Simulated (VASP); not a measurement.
# CaPb (P4/mmm) in VASP: further runs

The runs below take CaPb through single point, with PBEsol.

Program: VASP 6.6.1. These are calculated values, not measurements. Logs are shortened: lines on timing, memory, paths and dates and some standing lists are left out, and cuts for length are marked.

## Step 1: The cell of the first run

It takes space group P4/mmm (No. 123, tetragonal). The conventional cell has a = 3.717 Å, b = 3.717 Å, c = 4.464 Å, α = 90.00°, β = 90.00°, γ = 90.00°. Ca (site symmetry 4/mmm) has 8 Pb at 3.45 Å and 6 Ca at 3.72 to 4.46 Å within 4.5 Å. Pb (site symmetry 4/mmm) has 8 Ca at 3.45 Å and 6 Pb at 3.72 to 4.46 Å within 4.5 Å.

## Step 2: Single point, PBEsol (30.84 Å³/atom)

The input, INCAR:

```
ALGO = Fast
EDIFF = 1E-6
ENCUT = 520
GGA = PS
ISIF = 2
ISMEAR = 0
LASPH = True
LCHARG = False
LREAL = False
LWAVE = False
NBANDS = 19
NELM = 100
PREC = Accurate
SIGMA = 0.15
```

The input, KPOINTS:

```
k-points
0
Gamma
  14 14 12
```

The input, POSCAR:

```
CaPb
1.0
    3.7171305355      0.0000000000      0.0000000000
    0.0000000000      3.7171305355      0.0000000000
    0.0000000000      0.0000000000      4.4639020601
Ca Pb
1 1
Direct
    0.0000000000      0.0000000000      0.0000000000
    0.5000000000      0.5000000000      0.5000000000
```

Potentials or basis: VASP PAW PBE potentials, release 64 (Ca_sv, Pb_d).

The run is started by

```bash
$ cat potpaw_PBE.64/Ca_sv/POTCAR potpaw_PBE.64/Pb_d/POTCAR > POTCAR
$ mpirun -np 1 vasp_std > vasp.out
```

OUTCAR:

```text
EDIFF = 1E-6
   ENCUT = 520
   GGA = PS
   ISIF = 2
   ISMEAR = 0
   LASPH = True
   LREAL = False
   NELM = 100
   PREC = Accurate

 ion  position               nearest neighbor table
   1  0.000  0.000  0.000-   2 3.45   2 3.45   2 3.45   2 3.45   2 3.45   2 3.45   2 3.45   2 3.45

   2  0.500  0.500  0.500-   1 3.45   1 3.45   1 3.45   1 3.45   1 3.45   1 3.45   1 3.45   1 3.45

  LATTYP: Found a simple tetragonal cell.
 ALAT       =     3.7171305355
 C/A-ratio  =     1.2009000000

  Lattice vectors:

 A1 = (   3.7171305355,   0.0000000000,   0.0000000000)
 A2 = (   0.0000000000,   3.7171305355,   0.0000000000)
 A3 = (   0.0000000000,   0.0000000000,   4.4639020601)

Analysis of symmetry for initial positions (statically):
=====================================================================
 Subroutine PRICEL returns:
 Original cell was already a primitive cell.

 Routine SETGRP: Setting up the symmetry group for a
 simple tetragonal supercell.

 Subroutine GETGRP returns: Found 16 space group operations
 (whereof 16 operations were pure point group operations)
 out of a pool of 16 trial point group operations.

The static configuration has the point symmetry D_4h.

Analysis of symmetry for dynamics (positions and initial velocities):
=====================================================================
 Subroutine PRICEL returns:
 Original cell was already a primitive cell.

 Routine SETGRP: Setting up the symmetry group for a
 simple tetragonal supercell.

 Subroutine GETGRP returns: Found 16 space group operations
 (whereof 16 operations were pure point group operations)
 out of a pool of 16 trial point group operations.

The dynamic configuration has the point symmetry D_4h.

 Subroutine INISYM returns: Found 16 space group operations
 (whereof 16 operations are pure point group operations),
 and found     1 'primitive' translations

----------------------------------------------------------------------------------------

                                     Primitive cell

  volume of cell :      61.6780

  direct lattice vectors                    reciprocal lattice vectors
     3.717130535  0.000000000  0.000000000     0.269024720  0.000000000  0.000000000
     0.000000000  3.717130535  0.000000000     0.000000000  0.269024720  0.000000000
[... 77 lines left out ...]
   ISTART =      0    job   : 0-new  1-cont  2-samecut
   ICHARG =      2    charge: 1-file 2-atom 10-const
   ISPIN  =      1    spin polarized calculation?
   LNONCOLLINEAR =      F non collinear calculations
   LSORBIT =      F    spin-orbit coupling
   LASPH  =      T    aspherical Exc in radial PAW
   ENCUT  =  520.0 eV  38.22 Ry    6.18 a.u.   6.91  6.91  8.30*2*pi/ulx,y,z
   NELM   =    100;   NELMIN=  2; NELMDL= -5     # of ELM steps
   EDIFF  = 0.1E-05   stopping-criterion for ELM
   LREAL  =      F    real-space projection
   EDIFFG = 0.1E-04   stopping-criterion for IOM
   NSW    =      0    number of steps for IOM
   IBRION =     -1    ionic relax: 0-MD 1-quasi-New 2-CG
   NFREE  =      0    steps in history (QN), initial steepest desc. (CG)
   ISIF   =      2    stress and relaxation
   ISYM   =      2    0-nonsym 1-usesym 2-fastsym
   POTIM  = 0.5000    time-step for ionic-motion
   TEBEG  =    0.0;   TEEND  =   0.0 temperature during run
   PSTRESS=    0.0 pullay stress
   NELECT =      24.0000    total number of electrons
   NUPDOWN=      -1.0000    fix difference up-down
   EMIN   =  10.00;   EMAX   =-10.00  energy-range for DOS
   EFERMI =   0.00;   METHOD = LEGACY
   ISMEAR =     0;   SIGMA  =   0.15  broadening in eV -4-tet -1-fermi 0-gaus
   EFERMI_NEDOS =   21; number of points for ismear=-14 and -15
   IALGO  =     68    algorithm
   IMIX   =      4    mixing-type and parameters
     AMIX     =   0.40;   BMIX     =  1.00
     AMIX_MAG =   1.60;   BMIX_MAG =  1.00
  volume/ion in A,a.u.               =      30.84       208.11
  Fermi-wavevector in a.u.,A,eV,Ry     =   1.195185  2.258572 19.435477  1.428467
  Thomas-Fermi vector in A             =   2.331157
   LORBIT       =      0    0 simple, 1 ext, 2 COOP (PROOUT), +10 PAW based schemes
   GGA     = PS    functional components
   LHFCALC =     F    Hartree Fock is set to
   AEXX    =    0.0000 exact exchange contribution
   IVDW    =     0    specifies the selected vdW correction
   LEPSILON=     F    determine dielectric tensor
   LRPA    =     F    only Hartree local field effects (RPA)
 non-spin polarized calculation
 RMM-DIIS sequential band-by-band and
 Gauss-broadening in eV      SIGMA  =   0.15
  energy-cutoff  :      520.00
  volume of cell :       61.68
 maximum number of plane-waves:      1681
 NGX is ok and might be reduce to    28
   NGX = 13   NGY = 13   NGZ = 17

 number of electron      23.9999997 magnetization

 Free energy of the ion-electron system (eV)
  ---------------------------------------------------
  ext. energy  EPLUGINS =         0.00000000
  ---------------------------------------------------
  free energy    TOTEN  =        -7.23502814 eV

  energy without entropy =       -7.22401834  energy(sigma->0) =       -7.22952324

 E-fermi :   4.8959     XC(G=0):  -9.5307

 val. band max:        4.8924826899   @ k =   0.2143   0.0714   0.0000
 cond. band min:       4.8967726964   @ k =   0.0714   0.0000   0.0000
 fundamental gap:      0.0042900066
 Fermi energy:         4.8958810442

 k-point     1 :       0.0000    0.0000    0.0000
  band No.  band energies     occupation
      1     -36.4322      2.00000
      2     -17.5009      2.00000
      3     -17.4759      2.00000
      4     -17.4759      2.00000
      5     -11.6340      2.00000
      6     -11.5254      2.00000
[... 505 lines left out ...]
      6     -11.5215      2.00000
[... 11 lines left out ...]
     18      10.0822      0.00000
     19      10.9796      0.00000

 [... further k-points ...]
[... 5 lines left out ...]
  --------------------------------------------------------------------------------------
  -------------------------------------------------------------------------------------
  Total       -0.9342905     -0.9342905     -0.6735144      0.0000000      0.0000000      0.0000000
  in kB      -24.2695783    -24.2695783    -17.4955342      0.0000000      0.0000000      0.0000000
  external PRESSURE =     -22.0115636 kB  Pullay stress =       0.0000000 kB

 VOLUME and BASIS-vectors are now :
 -----------------------------------------------------------------------------
  energy-cutoff  :      520.00
  volume of cell :       61.68
      direct lattice vectors                 reciprocal lattice vectors
     3.717130535  0.000000000  0.000000000     0.269024720  0.000000000  0.000000000
     0.000000000  3.717130535  0.000000000     0.000000000  0.269024720  0.000000000
     0.000000000  0.000000000  4.463902060     0.000000000  0.000000000  0.224019252

 POSITION                                       TOTAL-FORCE (eV/Angst)
 -----------------------------------------------------------------------------------
      0.00000      0.00000      0.00000         0.000000      0.000000      0.000000
      1.85857      1.85857      2.23195         0.000000      0.000000      0.000000
 -----------------------------------------------------------------------------------
    total drift:                                0.000000      0.000000      0.000000

  FREE ENERGIE OF THE ION-ELECTRON SYSTEM (eV)
  ---------------------------------------------------
  free  energy   TOTEN  =        -7.2350281435 eV

  energy  without entropy=       -7.2240183375  energy(sigma->0) =       -7.22952324
```

OSZICAR:

```text
N       E                     dE             d eps       ncg     rms          rms(c)
DAV:   1     0.228135408706E+03    0.22814E+03   -0.12142E+04  9576   0.136E+03
DAV:   2     0.447552984017E+01   -0.22366E+03   -0.21886E+03  9732   0.362E+02
DAV:   3    -0.680121904123E+01   -0.11277E+02   -0.11155E+02 13084   0.942E+01
[... 11 lines left out ...]
RMM:  15    -0.723502235667E+01   -0.45274E-05   -0.43136E-05 13746   0.272E-02    0.510E-03
RMM:  16    -0.723502541573E+01   -0.30591E-05   -0.23121E-05 13517   0.236E-02    0.303E-03
RMM:  17    -0.723502650936E+01   -0.10936E-05   -0.15380E-05 12648   0.178E-02    0.356E-03
RMM:  18    -0.723502757606E+01   -0.10667E-05   -0.82655E-06 11942   0.123E-02    0.158E-03
RMM:  19    -0.723502814345E+01   -0.56739E-06   -0.52463E-06 11296   0.960E-03
   1 F= -.72350281E+01 E0= -.72295232E+01  d E =-.110098E-01
```

Run time: 2.6 min. Hardware: 1 thread of Intel Xeon 6975P-C (Granite Rapids), shared host; peak memory 0.4 GiB.

What came out:

- Free energy: -7.2350 eV
- Pressure: -2.2 GPa
- Band gap on the k mesh: zero (bands 12 and 13 overlap by 3.07 eV)

Levels at points of the mesh, in eV from the Fermi level:
| k point | band 10 | band 11 | band 12 | band 13 | band 14 | band 15 |
| --- | --- | --- | --- | --- | --- | --- |
| (0.00, 0.00, 0.00) | -9.66 | 0.00 | 0.46 | 1.27 | 2.79 | 2.79 |
| (0.50, 0.00, 0.00) | -8.20 | -3.68 | -0.14 | 1.58 | 2.05 | 3.86 |
| (0.50, 0.50, 0.00) | -7.19 | -1.76 | -1.76 | 1.03 | 2.39 | 2.39 |
| (0.00, 0.00, 0.50) | -8.99 | -3.91 | 1.42 | 1.72 | 1.72 | 3.33 |
| (0.50, 0.00, 0.50) | -7.99 | -2.50 | -1.80 | 0.31 | 3.15 | 3.53 |
| (0.50, 0.50, 0.50) | -6.66 | -1.97 | -1.97 | -1.60 | 3.18 | 3.18 |

Caveat: the PAW data sets were made with another functional, which shifts forces and pressure a little; spin-orbit coupling is left out, which moves the levels of the heavy elements.

## Step 3: Single point, PBEsol (30.84 Å³/atom)

The input, INCAR:

```
PREC = Accurate
ENCUT = 520
EDIFF = 1E-7
ISMEAR = 0
SIGMA = 0.15
LREAL = F
LASPH = T
NELM = 80
ALGO = Fast
ISIF = 2
LWAVE = F
LCHARG = T
GGA = PS
LELF = T
LVHAR = T
NBANDS = 19
```

The input, KPOINTS:

```
regular mesh
0
Gamma
  14 14 12
```

The input, POSCAR:

```
CaPb
1.0
    3.6515232983      0.0000000000      0.0000000000
    0.0000000000      3.6515232983      0.0000000000
    0.0000000000      0.0000000000      4.6257497143
Ca Pb
1 1
Direct
    0.0000000000      0.0000000000      0.0000000000
    0.5000000000      0.5000000000      0.5000000000
```

Potentials or basis: VASP PAW PBE potentials, release 64 (Ca_sv, Pb_d).

The run is started by

```bash
$ cat potpaw_PBE.64/Ca_sv/POTCAR potpaw_PBE.64/Pb_d/POTCAR > POTCAR
$ mpirun -np 1 vasp_std > vasp.out
```

Run time: 4 min. Hardware: 1 thread of Intel Xeon 6975P-C (Granite Rapids), shared host; peak memory 0.41 GiB.

Results (log left out):

- Free energy: -7.2416 eV
- Pressure: -2.4 GPa
- Band gap on the k mesh: zero (bands 12 and 13 overlap by 2.96 eV)

Stress tensor (GPa, compression positive):
```
-2.38  0.00  0.00
 0.00 -2.38  0.00
 0.00  0.00 -2.46
```

Levels at points of the mesh, in eV from the Fermi level:
```tsv
k point	band 8	band 9	band 10	band 11	band 12	band 13	band 14	band 15	band 16	band 17
(0.00, 0.00, 0.00)	-16.33	-16.33	-9.67	-0.38	0.17	1.29	3.15	3.15	3.52	3.79
(0.50, 0.00, 0.00)	-16.32	-16.27	-8.10	-3.63	-0.38	1.54	2.33	3.57	3.90	5.04
(0.50, 0.50, 0.00)	-16.28	-16.24	-6.96	-1.65	-1.65	1.19	2.13	2.26	2.26	2.57
(0.00, 0.00, 0.50)	-16.33	-16.33	-9.10	-3.95	1.39	1.97	1.97	3.00	4.35	6.18
(0.50, 0.00, 0.50)	-16.33	-16.25	-7.96	-2.58	-1.71	0.28	3.21	3.58	3.61	3.67
(0.50, 0.50, 0.50)	-16.25	-16.24	-6.52	-1.92	-1.92	-1.49	3.26	3.26	3.27	3.77
```

Caveat: the PAW data sets were made with another functional, which shifts forces and pressure a little; spin-orbit coupling is left out, which moves the levels of the heavy elements.
